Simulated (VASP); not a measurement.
# ScGePd (P-62m) in VASP: further runs

ScGePd is run at these levels: PBEsol; tasks: single point.

Everything below comes from runs of VASP 6.6.1. Logs are shortened: lines on timing, memory, paths and dates and some standing lists are left out, and cuts for length are marked.

### Step 1. The cell of the first run

Symmetry: P-62m, No. 189, hexagonal system. Conventional cell: a = 6.586 Å, b = 6.586 Å, c = 3.880 Å, α = 90.00°, β = 90.00°, γ = 120.00°. Sc (site symmetry m2m) has 5 Ge at 2.76 to 2.79 Å and 6 Pd at 2.91 to 3.11 Å and 4 Sc at 3.41 Å within 3.6 Å. Within 3.3 Å of Ge (site symmetry -6) lie 3 Pd at 2.52 Å and 6 Sc at 2.76 Å. Within 3.3 Å of Ge (site symmetry -62m) lie 6 Pd at 2.54 Å and 3 Sc at 2.79 Å. Pd (site symmetry m2m) has 4 Ge at 2.52 to 2.54 Å and 2 Pd at 2.83 Å and 6 Sc at 2.91 to 3.11 Å within 3.3 Å.

### Step 2. Single point, PBEsol (16.19 Å³/atom)

The input, INCAR:

```
SYSTEM = ScGePd
PREC = Accurate
ENCUT = 520
EDIFF = 1E-6
ISMEAR = 0
SIGMA = 0.1
LREAL = .FALSE.
LASPH = .TRUE.
NELM = 80
ALGO = Fast
ISIF = 2
LWAVE = .FALSE.
LCHARG = .FALSE.
GGA = PS
NBANDS = 62
```

The input, KPOINTS:

```
Automatic mesh
0
G
  6 6 10
  0 0 0
```

The input, POSCAR:

```
ScGePd
1.0
    6.5859594800      0.0000000000      0.0000000000
   -3.2929797400      5.7036082180      0.0000000000
    0.0000000000      0.0000000000      3.8800176364
Sc Ge Pd
3 3 3
Direct
    0.0000000000      0.5768075713      0.0000000000
    0.4231924287      0.4231924287      0.0000000000
    0.5768075713      0.0000000000      0.0000000000
    0.3333333333      0.6666666667      0.5000000000
    0.6666666667      0.3333333333      0.5000000000
    0.0000000000      0.0000000000      0.0000000000
    0.0000000000      0.2483350088      0.5000000000
    0.7516649912      0.7516649912      0.5000000000
    0.2483350088      0.0000000000      0.5000000000
```

Potentials or basis: VASP PAW PBE potentials, release 64 (Sc_sv, Ge_d, Pd).

Run with:

```
$ cat potpaw_PBE.64/Sc_sv/POTCAR potpaw_PBE.64/Ge_d/POTCAR potpaw_PBE.64/Pd/POTCAR > POTCAR
$ mpirun -np 1 vasp_std > vasp.out
```

OUTCAR:

```text
SYSTEM = ScGePd
   PREC = Accurate
   ENCUT = 520
   EDIFF = 1E-6
   ISMEAR = 0
   LREAL = .FALSE.
   LASPH = .TRUE.
   NELM = 80
   ISIF = 2
   GGA = PS

 ion  position               nearest neighbor table
   1  0.000  0.577  0.000-   4 2.76   4 2.76   5 2.76   5 2.76   6 2.79   7 2.91   7 2.91   8 3.11
                             8 3.11   9 3.11   9 3.11   2 3.41   2 3.41   3 3.41   3 3.41
   2  0.423  0.423  0.000-   5 2.76   5 2.76   4 2.76   4 2.76   6 2.79   8 2.91   8 2.91   7 3.11
                             7 3.11   9 3.11   9 3.11   1 3.41   1 3.41   3 3.41   3 3.41
   3  0.577  0.000  0.000-   5 2.76   5 2.76   4 2.76   4 2.76   6 2.79   9 2.91   9 2.91   7 3.11
                             7 3.11   8 3.11   8 3.11   2 3.41   1 3.41   2 3.41   1 3.41
   4  0.333  0.667  0.500-   9 2.52   7 2.52   8 2.52   1 2.76   1 2.76   3 2.76   3 2.76   2 2.76
                             2 2.76
   5  0.667  0.333  0.500-   7 2.52   9 2.52   8 2.52   3 2.76   3 2.76   1 2.76   1 2.76   2 2.76
                             2 2.76
   6  0.000  0.000  0.000-   9 2.54   9 2.54   7 2.54   7 2.54   8 2.54   8 2.54   3 2.79   2 2.79
                             1 2.79
   7  0.000  0.248  0.500-   5 2.52   4 2.52   6 2.54   6 2.54   9 2.83   8 2.83   1 2.91   1 2.91
                             2 3.11   2 3.11   3 3.11   3 3.11
   8  0.752  0.752  0.500-   4 2.52   5 2.52   6 2.54   6 2.54   9 2.83   7 2.83   2 2.91   2 2.91
                             1 3.11   1 3.11   3 3.11   3 3.11
   9  0.248  0.000  0.500-   4 2.52   5 2.52   6 2.54   6 2.54   8 2.83   7 2.83   3 2.91   3 2.91
                             1 3.11   2 3.11   1 3.11   2 3.11

  LATTYP: Found a hexagonal cell.
 ALAT       =     6.5859594800
 C/A-ratio  =     0.5891347568

  Lattice vectors:

 A1 = (   6.5859594800,   0.0000000000,   0.0000000000)
 A2 = (  -3.2929797400,   5.7036082180,   0.0000000000)
 A3 = (   0.0000000000,   0.0000000000,   3.8800176364)

Analysis of symmetry for initial positions (statically):
=====================================================================
 Subroutine PRICEL returns:
 Original cell was already a primitive cell.

 Routine SETGRP: Setting up the symmetry group for a
 hexagonal supercell.

 Subroutine GETGRP returns: Found 12 space group operations
 (whereof 12 operations were pure point group operations)
 out of a pool of 24 trial point group operations.

The static configuration has the point symmetry D_3h.

Analysis of symmetry for dynamics (positions and initial velocities):
=====================================================================
 Subroutine PRICEL returns:
 Original cell was already a primitive cell.

[... 133 lines left out ...]
   NUPDOWN=      -1.0000    fix difference up-down
   EMIN   =  10.00;   EMAX   =-10.00  energy-range for DOS
   EFERMI =   0.00;   METHOD = LEGACY
   ISMEAR =     0;   SIGMA  =   0.10  broadening in eV -4-tet -1-fermi 0-gaus
   EFERMI_NEDOS =   21; number of points for ismear=-14 and -15
   IALGO  =     68    algorithm
   IMIX   =      4    mixing-type and parameters
     AMIX     =   0.40;   BMIX     =  1.00
     AMIX_MAG =   1.60;   BMIX_MAG =  1.00
  volume/ion in A,a.u.               =      16.19       109.28
  Fermi-wavevector in a.u.,A,eV,Ry     =   1.467587  2.773337 29.304376  2.153811
  Thomas-Fermi vector in A             =   2.583187
   LORBIT       =      0    0 simple, 1 ext, 2 COOP (PROOUT), +10 PAW based schemes
   GGA     = PS    functional components
   LHFCALC =     F    Hartree Fock is set to
   AEXX    =    0.0000 exact exchange contribution
   IVDW    =     0    specifies the selected vdW correction
   LEPSILON=     F    determine dielectric tensor
   LRPA    =     F    only Hartree local field effects (RPA)
 non-spin polarized calculation
 RMM-DIIS sequential band-by-band and
 Gauss-broadening in eV      SIGMA  =   0.10
  energy-cutoff  :      520.00
  volume of cell :      145.75
 maximum number of plane-waves:      3948
 NGX is ok and might be reduce to    50
   NGX = 25   NGY = 25   NGZ = 15

 number of electron     105.0000021 magnetization

 Free energy of the ion-electron system (eV)
  ---------------------------------------------------
  ext. energy  EPLUGINS =         0.00000000
  ---------------------------------------------------
  free energy    TOTEN  =       -61.36848071 eV

  energy without entropy =      -61.34708989  energy(sigma->0) =      -61.35778530

 E-fermi :   7.9439     XC(G=0): -12.2507

 val. band max:        7.8742585649   @ k =   0.1667   0.0000   0.0000
 cond. band min:       7.9553520018   @ k =   0.1667   0.1667   0.1000
 fundamental gap:      0.0810934369
 Fermi energy:         7.9438682632

 k-point     1 :       0.0000    0.0000    0.0000
  band No.  band energies     occupation
      1     -41.2045      2.00000
      2     -41.1851      2.00000
      3     -41.1851      2.00000
      4     -20.0245      2.00000
      5     -20.0150      2.00000
      6     -20.0150      2.00000
[... 1549 lines left out ...]
     61      10.6451      0.00000
     62      11.1688      0.00000

 [... further k-points ...]

------------------------ aborting loop because EDIFF is reached ----------------------------------------

  FORCE on cell =-STRESS in cart. coord.  units (eV):
  Direction    XX          YY          ZZ          XY          YZ          ZX
  --------------------------------------------------------------------------------------
  -------------------------------------------------------------------------------------
  Total        4.1766861      4.1766861      4.2322066     -0.0000000     -0.0000000      0.0000000
  in kB       45.9134555     45.9134555     46.5237811     -0.0000000     -0.0000000      0.0000000
  external PRESSURE =      46.1168974 kB  Pullay stress =       0.0000000 kB

 VOLUME and BASIS-vectors are now :
 -----------------------------------------------------------------------------
  energy-cutoff  :      520.00
  volume of cell :      145.75
      direct lattice vectors                 reciprocal lattice vectors
     6.585959480  0.000000000  0.000000000     0.151838165  0.087663805  0.000000000
    -3.292979740  5.703608218  0.000000000     0.000000000  0.175327610  0.000000000
     0.000000000  0.000000000  3.880017636     0.000000000  0.000000000  0.257730787

 POSITION                                       TOTAL-FORCE (eV/Angst)
 -----------------------------------------------------------------------------------
     -1.89942      3.28988      0.00000        -0.000370      0.000640      0.000000
      1.39356      2.41372      0.00000        -0.000370     -0.000640     -0.000000
      3.79883      0.00000      0.00000         0.000740     -0.000000      0.000000
     -0.00000      3.80241      1.94001         0.000000     -0.000000      0.000000
      3.29298      1.90120      1.94001         0.000000      0.000000      0.000000
      0.00000      0.00000      0.00000         0.000000     -0.000000      0.000000
     -0.81776      1.41641      1.94001         0.005463     -0.009462      0.000000
      2.47522      4.28720      1.94001         0.005463      0.009462      0.000000
      1.63552      0.00000      1.94001        -0.010926      0.000000     -0.000000
 -----------------------------------------------------------------------------------
    total drift:                                0.000007      0.000013     -0.000001

  FREE ENERGIE OF THE ION-ELECTRON SYSTEM (eV)
  ---------------------------------------------------
  free  energy   TOTEN  =       -61.3684807123 eV

  energy  without entropy=      -61.3470898915  energy(sigma->0) =      -61.35778530
```

It took 5.6 min on 1 thread of AMD EPYC 9R45 (Zen 5), shared host; peak memory 0.44 GiB.

What came out:

| Property | Result |
| --- | --- |
| Free energy | -61.3685 eV |
| Pressure | 4.6 GPa |
| Largest force | 0.011 eV/Å |
| Band gap on the k mesh | zero (an odd number of electrons rules out a gap without spin polarisation) |

Forces in eV/Å, atoms in the order of the input:
```
Sc   0.000  0.001  0.000
Sc   0.000 -0.001  0.000
Sc   0.001  0.000  0.000
Ge   0.000  0.000  0.000
Ge   0.000  0.000  0.000
Ge   0.000  0.000  0.000
Pd   0.005 -0.009  0.000
Pd   0.005  0.009  0.000
Pd  -0.011  0.000  0.000
```

Caveat: the cell stands under pressure; the PAW data sets were made with another functional, which shifts forces and pressure a little.

(Continued in part 2 of 2.)

The gap in the log of VASP goes by the Fermi energy; the results here count the filled bands.